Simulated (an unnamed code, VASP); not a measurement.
**Cross-check of Sb (Antimony) between VASP and the unnamed code**

One calculation is typed for both programs; each brings its own data sets. How far apart do they land? The cell is taken from a series of runs on this material, whose earlier steps may have relaxed, scaled, displaced or heated it; both programs get it as it stands.

Program: the unnamed code. Level of theory: plane waves, with VASP 6.6.1 beside it; PBEsol. Results are calculated unless marked as measured.

This is not the structure that Sb takes at ambient pressure and room temperature (space group No. 166); it is a model or a phase of other conditions.

## 1. The starting structure

It takes space group Pm-3m (No. 221, cubic). Conventional cell: a = 3.160 Å, b = 3.160 Å, c = 3.160 Å, α = 90.00°, β = 90.00°, γ = 90.00°. Nearest to Sb lie 6 Sb at 3.16 Å.

## 2. VASP: single point, PBEsol

A single point takes one fixed geometry, so differences don't come from the geometry; what else differs is listed under the comparison.

Lines of VASP's logs that name or quote its potential files are left out.

File INCAR:

```
SYSTEM = Sb
PREC = Accurate
ENCUT = 500
EDIFF = 1E-06
NELM = 120
ISMEAR = 0
SIGMA = 0.1
LREAL = .FALSE.
ALGO = Normal
GGA = PS
NBANDS = 8
LORBIT = 11
LWAVE = .FALSE.
LCHARG = .FALSE.
ISIF = 2
LASPH = .TRUE.
GGA_COMPAT = .FALSE.
```

File POSCAR:

```
Sb
1.0
    3.1600000000      0.0000000000      0.0000000000
    0.0000000000      3.1600000000      0.0000000000
    0.0000000000      0.0000000000      3.1600000000
Sb
1
Direct
    0.0000000000      0.0000000000      0.0000000000
```

File KPOINTS:

```
Automatic mesh
0
Gamma
6 6 6
0 0 0
```

PAW data sets: Sb (PBE family, release 64).

The run is started by

```console
mpirun -np 1 vasp_std
```

Numbers of over 12 decimals in the logs are rounded to 6 here.

The log of the run:

```text
[banner, memory and clock lines left out]
running    1 mpi-ranks, on    1 nodes
 distrk:  each k-point on    1 cores,    1 groups
 distr:  one band on    1 cores,    1 groups

 POSCAR found type information on POSCAR Sb
 POSCAR found :  1 types and       1 ions
|                                                                             |
|               ----> ADVICE to this user running VASP <----                  |
|                                                                             |
|     You enforced a specific xc type in the INCAR file but a different       |
|     [... a line on the potential file left out ...]
|     I HOPE YOU KNOW WHAT YOU ARE DOING!                                     |
|                                                                             |

 LDA part: xc-table for (Slater+PW92), standard interpolation
 POSCAR, INCAR and KPOINTS ok, starting setup
 FFT: planning ... GRIDC
 FFT: planning ... GRID_SOFT
 FFT: planning ... GRID
 WAVECAR not read
 entering main loop
       N       E                     dE             d eps       ncg     rms          rms(c)
DAV:   1     0.462411218163E+01    0.46241E+01   -0.15970E+03   320   0.382E+02
DAV:   2    -0.440993256544E+01   -0.90340E+01   -0.84855E+01   456   0.487E+01
DAV:   3    -0.452256217604E+01   -0.11263E+00   -0.11191E+00   352   0.656E+00
DAV:   4    -0.452324737848E+01   -0.68520E-03   -0.68519E-03   488   0.643E-01
DAV:   5    -0.452324968015E+01   -0.23017E-05   -0.23012E-05   392   0.242E-02    0.167E+00
DAV:   6    -0.452304239742E+01    0.20728E-03   -0.40829E-04   464   0.132E-01    0.987E-01
DAV:   7    -0.452283536048E+01    0.20704E-03   -0.10029E-03   320   0.200E-01    0.599E-02
DAV:   8    -0.452284812612E+01   -0.12766E-04   -0.33523E-05   432   0.376E-02    0.426E-03
DAV:   9    -0.452284908395E+01   -0.95783E-06   -0.83090E-07   432   0.615E-03
   1 F= -.45228491E+01 E0= -.45212040E+01  d E =-.329027E-02
```

From OUTCAR (step 2):

```text
ion  position               nearest neighbor table
   1  0.000  0.000  0.000-

  LATTYP: Found a simple cubic cell.
 ALAT       =     3.1600000000

 Subroutine GETGRP returns: Found 48 space group operations
 (whereof 48 operations were pure point group operations)

The static configuration has the point symmetry O_h .

 Found     20 irreducible k-points:

   k-points           NKPTS =     20   k-points in BZ     NKDIM =     20   number of bands    NBANDS=      8

   dimension x,y,z NGX =    24 NGY =   24 NGZ =   24
   dimension x,y,z NGXF=    48 NGYF=   48 NGZF=   48

   ENCUT  =  500.0 eV  36.75 Ry    6.06 a.u.   5.76  5.76  5.76*2*pi/ulx,y,z

   NELECT =       5.0000    total number of electrons

 k-points in reciprocal lattice and weights: Automatic mesh
   0.00000000  0.00000000  0.00000000       0.005
   0.16666667  0.00000000  0.00000000       0.028
   0.33333333  0.00000000  0.00000000       0.028
   0.50000000  0.00000000  0.00000000       0.014
   0.16666667  0.16666667  0.00000000       0.056
   0.33333333  0.16666667  0.00000000       0.111
   0.50000000  0.16666667  0.00000000       0.056
   0.33333333  0.33333333  0.00000000       0.056
   0.50000000  0.33333333  0.00000000       0.056
[...]
0.50000000  0.50000000  0.33333333       0.028
   0.50000000  0.50000000  0.50000000       0.005

 average (electrostatic) potential at core
       1 -86.2316

 E-fermi :   6.5234

 k-point     1 :       0.0000    0.0000    0.0000
  band No.  band energies     occupation
      1      -5.6663      2.00000
      2       9.4328      0.00000
      3       9.4328      0.00000
      4       9.4328      0.00000
      5      13.2057      0.00000
      6      13.2057      0.00000
    ...

 k-point     2 :       0.1667    0.0000    0.0000
  band No.  band energies     occupation
      1      -5.2911      2.00000
      2       6.3588      1.98006
      3       9.7910      0.00000
      4       9.7910      0.00000
      5      13.5166      0.00000
      6      14.1004      0.00000
      7      17.1502      0.00000
    ...

 k-point     3 :       0.3333    0.0000    0.0000
  band No.  band energies     occupation
      1      -4.2717      2.00000
      2       2.8083      2.00000
      3      10.6752      0.00000
      4      10.6752      0.00000
      5      14.3962      0.00000
      6      15.1676      0.00000
      7      18.7881      0.00000
    ...

  Total       -0.7431297     -0.7431297     -0.7431297     -0.0000000      0.0000000     -0.0000000
  in kB      -37.7323563    -37.7323563    -37.7323563     -0.0000000      0.0000000     -0.0000000
  external PRESSURE =     -37.7323563 kB  Pullay stress =       0.0000000 kB

  energy-cutoff  :      500.00
  volume of cell :       31.55
      direct lattice vectors                 reciprocal lattice vectors
     3.160000000  0.000000000  0.000000000     0.316455696  0.000000000  0.000000000
     0.000000000  3.160000000  0.000000000     0.000000000  0.316455696  0.000000000
     0.000000000  0.000000000  3.160000000     0.000000000  0.000000000  0.316455696

 POSITION                                       TOTAL-FORCE (eV/Angst)
 -----------------------------------------------------------------------------------
      0.00000      0.00000      0.00000         0.000000      0.000000      0.000000
 -----------------------------------------------------------------------------------
    total drift:                               -0.000000      0.000000      0.000000

  FREE ENERGIE OF THE ION-ELECTRON SYSTEM (eV)
  ---------------------------------------------------
  free  energy   TOTEN  =        -4.5228490839 eV

  energy  without entropy=       -4.5195588177  energy(sigma->0) =       -4.52120395

 total charge
# of ion       s       p       d       tot
------------------------------------------
    1        1.230   1.091   0.028   2.349

[... 3 further parts left out ...]
```

The run ends at a pressure of -3.77 GPa.

## 3. The unnamed code: single point, PBEsol

The unnamed code runs on its default PAW (the set named soft_2) files.

The same cell, functional, mesh and smearing now go to the unnamed code, which takes its cutoff from its data sets.

File input.yaml:

```yaml
crystal:
  lattice:
    - [3.16, 0.0, 0.0]
    - [0.0, 3.16, 0.0]
    - [0.0, 0.0, 3.16]
  atoms:
    - { symbol: Sb, position: [0.0, 0.0, 0.0] }
kpoints:
  mp_grid: { grid: [6, 6, 6] }
hamiltonian:
  xc: pbesol
scf:
  occupations: { method: gaussian, width: 0.1 }
output:
  forces: true
  stress: true
  eigenvalues: true
```

The run is started by

```console
dft run input.yaml --threads 4 --pin off --max-ram 8192MiB --backend cpu --events-out ev --progress --plain --runs-dir out
```

The log of the run:

```text
Engine: dft, aarch64-unknown-linux-gnu
Pseudopotentials: kind: paw
Pseudopotential: Sb, paw, valence charge 15, recommended cutoff 420 eV (normal), Sb.paw
Functional definition: PBEsol
  exchange = pbesol_x
  correlation = pbesol_c
Crystal: 1 atoms, lattice volume = 31.554 Å³
Basis set: ecut = 420 eV, 619 PW (Γ), exchange–correlation on 48×48×48 points (8 copies of the dense FFT grid, shifted against one another)
Bands: 12, of which v1, the nominal top of the filled ones, is band 8 counted from 1 (7 counted from 0)
Symmetry: 48 space group operations
Space group: Pm-3m (ITA 221), of the structure as read, at distance tolerance 3.2e-5 Å
k-points: 20 of 216
Non-local potential: Sb, projectors of the file, l = 0: 2, l = 1: 2, l = 2: 2, l = 3: 2
PAW form: soft (Blöchl's): semilocal exchange-correlation on the pseudo side does not see the compensation charge
PAW frozen core: Sb, regenerated for the run's functional, and the local potential with it (the file was generated under x = pbe(κ = 0.804, μ = 0.219515), c = pbe(β = 0.066725))
PAW one-centre angular grid: Sb, 590 points (default); XC on 64 Gauss nodes
Initial density: superposition of atomic densities (neutral atoms: chi_scale 0, normalization atom), corrected by the library's trained network
Initial wavefunctions: pseudopotential atomic-orbital guess
Functional: x = pbesol(κ = 0.804, μ = 0.123457), c = pbesol(β = 0.046)
SCF iter   1: F=—  HF=-6408.047273 eV  |F-HF|=—  |Δ(HF+E_count)|=         —  Δρ=2.69e-3  dr2=8.55e-4  ethr=1.77e-3  ⟨swp⟩=5.3  Hψ=1440  notcnv=0
preconditioner: auto → none  [insulator: Δε(μ)=0.171 eV  Ē_g=11.906 eV  σ=0.100 eV  W_gap=0.77  n_scr=6 (ndim 8)  ℏωp=14.8 eV  f_vac=0.004  D(μ)=0.63/eV (n_scr^D=0)  ε∞_Penn≈2.5]
SCF iter   2: F=—  HF=-6408.045961 eV  |F-HF|=—  |Δ(HF+E_count)|=   1.31e-3  Δρ=1.11e-3  dr2=1.42e-4  ethr=5.70e-6  ⟨swp⟩=2.8  Hψ=545  notcnv=0
SCF iter   3: F=—  HF=-6408.045948 eV  |F-HF|=—  |Δ(HF+E_count)|=   1.29e-5  Δρ=8.81e-5  dr2=1.58e-6  ethr=9.44e-7  ⟨swp⟩=2.6  Hψ=408  notcnv=0
SCF iter   4: F=—  HF=-6408.045953 eV  |F-HF|=—  |Δ(HF+E_count)|=   4.64e-6  Δρ=3.26e-5  dr2=1.82e-7  ethr=1.05e-8  ⟨swp⟩=2.0  Hψ=382  notcnv=0
iter 5 did not close the SCF: its close was put off for the readings that it lacked (scf_convergence_deferred on its scf_iter line)
SCF iter   5: F=-6408.045953 eV  HF=-6408.045953 eV  |F-HF|=3.24e-8  |Δ(HF+E_count)|=   4.76e-8  Δρ=1.19e-5  dr2=2.52e-8  ethr=1.21e-9  ⟨swp⟩=2.0  Hψ=383  notcnv=0
SCF iter   6: F=-6408.045953 eV  HF=-6408.045953 eV  |F-HF|=1.99e-9  |Δ(HF+E_count)|=   1.71e-8  Δρ=2.96e-6  dr2=1.55e-9  ethr=1.68e-10  ⟨swp⟩=4.7  Hψ=1002  notcnv=0
SCF 1 converged in 6 iterations: F = -6408.045953 eV  dr2 = 1.55e-9
  greatest PAW one-centre occupation: 0.996 electrons in one spin orbital (limit 2), on the Sb atom at site 0 (counted from 0), in its partial waves of l = 2
SCF converged after 6 iterations
Free energy (F): -6408.045953 eV
Harris-Foulkes:  -6408.045953 eV  (|F-HF|=1.99e-9)
Internal energy: -6408.042856 eV  (E = F + TS)
E sigma→0 (E₀):  -6408.044404 eV
Entropy (-TS):   -0.003097 eV (-3.097 meV/atom)
Fermi energy:    9.203155 eV
--- Per-component energies (eV) ---
  E_band       = -179.204490
  E_kinetic    = 206.303809
  E_local      = -1615.209099  (includes V_loc(G=0)·N_el)
  E_nonlocal   = 363.574553
  E_hartree    = 727.622777
  E_xc         = -137.052390
  E_vxc        = -96.027795  (∫ρ·V_xc dr)
  E_paw        = -4499.086274  (= ΣΔE_a)
  E_vpaw       = -493.089547  (= ΣTr[D̂ρ^β])
  E_aug_tail   = -0.000002  (compensation charges beyond the density's cutoff)
  E_ewald      = -1454.528087
  E_core_change = 0.331857  (= ΣΔE_core)
  E_smearing   = -0.003097  (= −TS)
  E_closure    = 0.000000  (closes the sum)
  Σ components = -6408.045953   (vs F -6408.045953, Δ=0.00e0)
--- Forces (eV/Å), atoms counted from 1 ---
  atom   1  Sb    -0.00000000     0.00000000     0.00000000
  max |Σ_I F_I| component: 2.22e-31 eV/Å
--- Stress (GPa, compression-positive) ---
       -3.815026      -0.000000       0.000000
        0.000000      -3.815026       0.000000
        0.000000       0.000000      -3.815026
  P = ⅓ Tr σ = -3.8150 GPa (-38.150 kbar)
--- Band table (eV; the first three rows and the last of 20) ---
  k-point 0: bands = [... 4 lower, -19.8679, -2.9872, 12.1123, 12.1123, 12.1123, 16.0513, 16.0513, 16.7769]
  k-point 1: bands = [... 4 lower, -19.8672, -2.6118, 9.0417, 12.4702, 12.4702, 16.3798, 16.8574, 20.0574]
  k-point 2: bands = [... 4 lower, -19.8658, -1.5894, 5.4977, 13.3530, 13.3530, 17.3282, 17.9060, 22.0511]
  k-point 19: bands = [... 4 lower, -19.8049, 4.1224, 7.4996, 7.4996, 7.4996, 13.9252, 13.9252, 13.9252]
```

Run time: 0.3 s. Hardware: 4 threads of Arm Neoverse V2, shared host; peak memory 0.26 GiB.

The run ends at a pressure of -3.82 GPa.

## 4. Differences

Known differences besides the potentials themselves: the data sets hold 15 valence electrons in the unnamed code (on its default PAW (the set named soft_2) files) and 5 in VASP; the cutoff is 420 eV in the unnamed code and 500 eV in VASP; the unnamed code makes its cores anew for this functional, VASP keeps those of its PBE data sets. Total energies have different zeros and are not compared.

The two programs side by side:

```csv
quantity,unnamed code,VASP,difference
pressure (GPa),-3.82,-3.77,-0.04
```

## 5. What came out

| Quantity | Value |
| --- | --- |
| difference in pressure (single point, PBEsol) | -0.042 GPa |

In words: The difference in pressure is -0.042 GPa (single point, PBEsol), within the 1 GPa picked in this series as the mark of a large difference. The data sets hold unlike numbers of valence electrons (15 in the unnamed code and 5 in VASP), so part of the differences may come from the potentials. How closely two codes agree says nothing of how well the functional describes the real material.

[Lines on the potential files, build, host, timing and source positions are cut from VASP's logs without a mark.]

[Logs are printed without paths, hosts, clocks, repeated set-up lines and the standing remarks that a program may print on its own settings, such as how far it seeks lower states.]

[Hosts, paths, dates, database ids (printed as entryN), source tags and the programs' standing remarks are cut or masked in the printed files.]

[VASP runs that did not converge can be left out without a line of their own.]
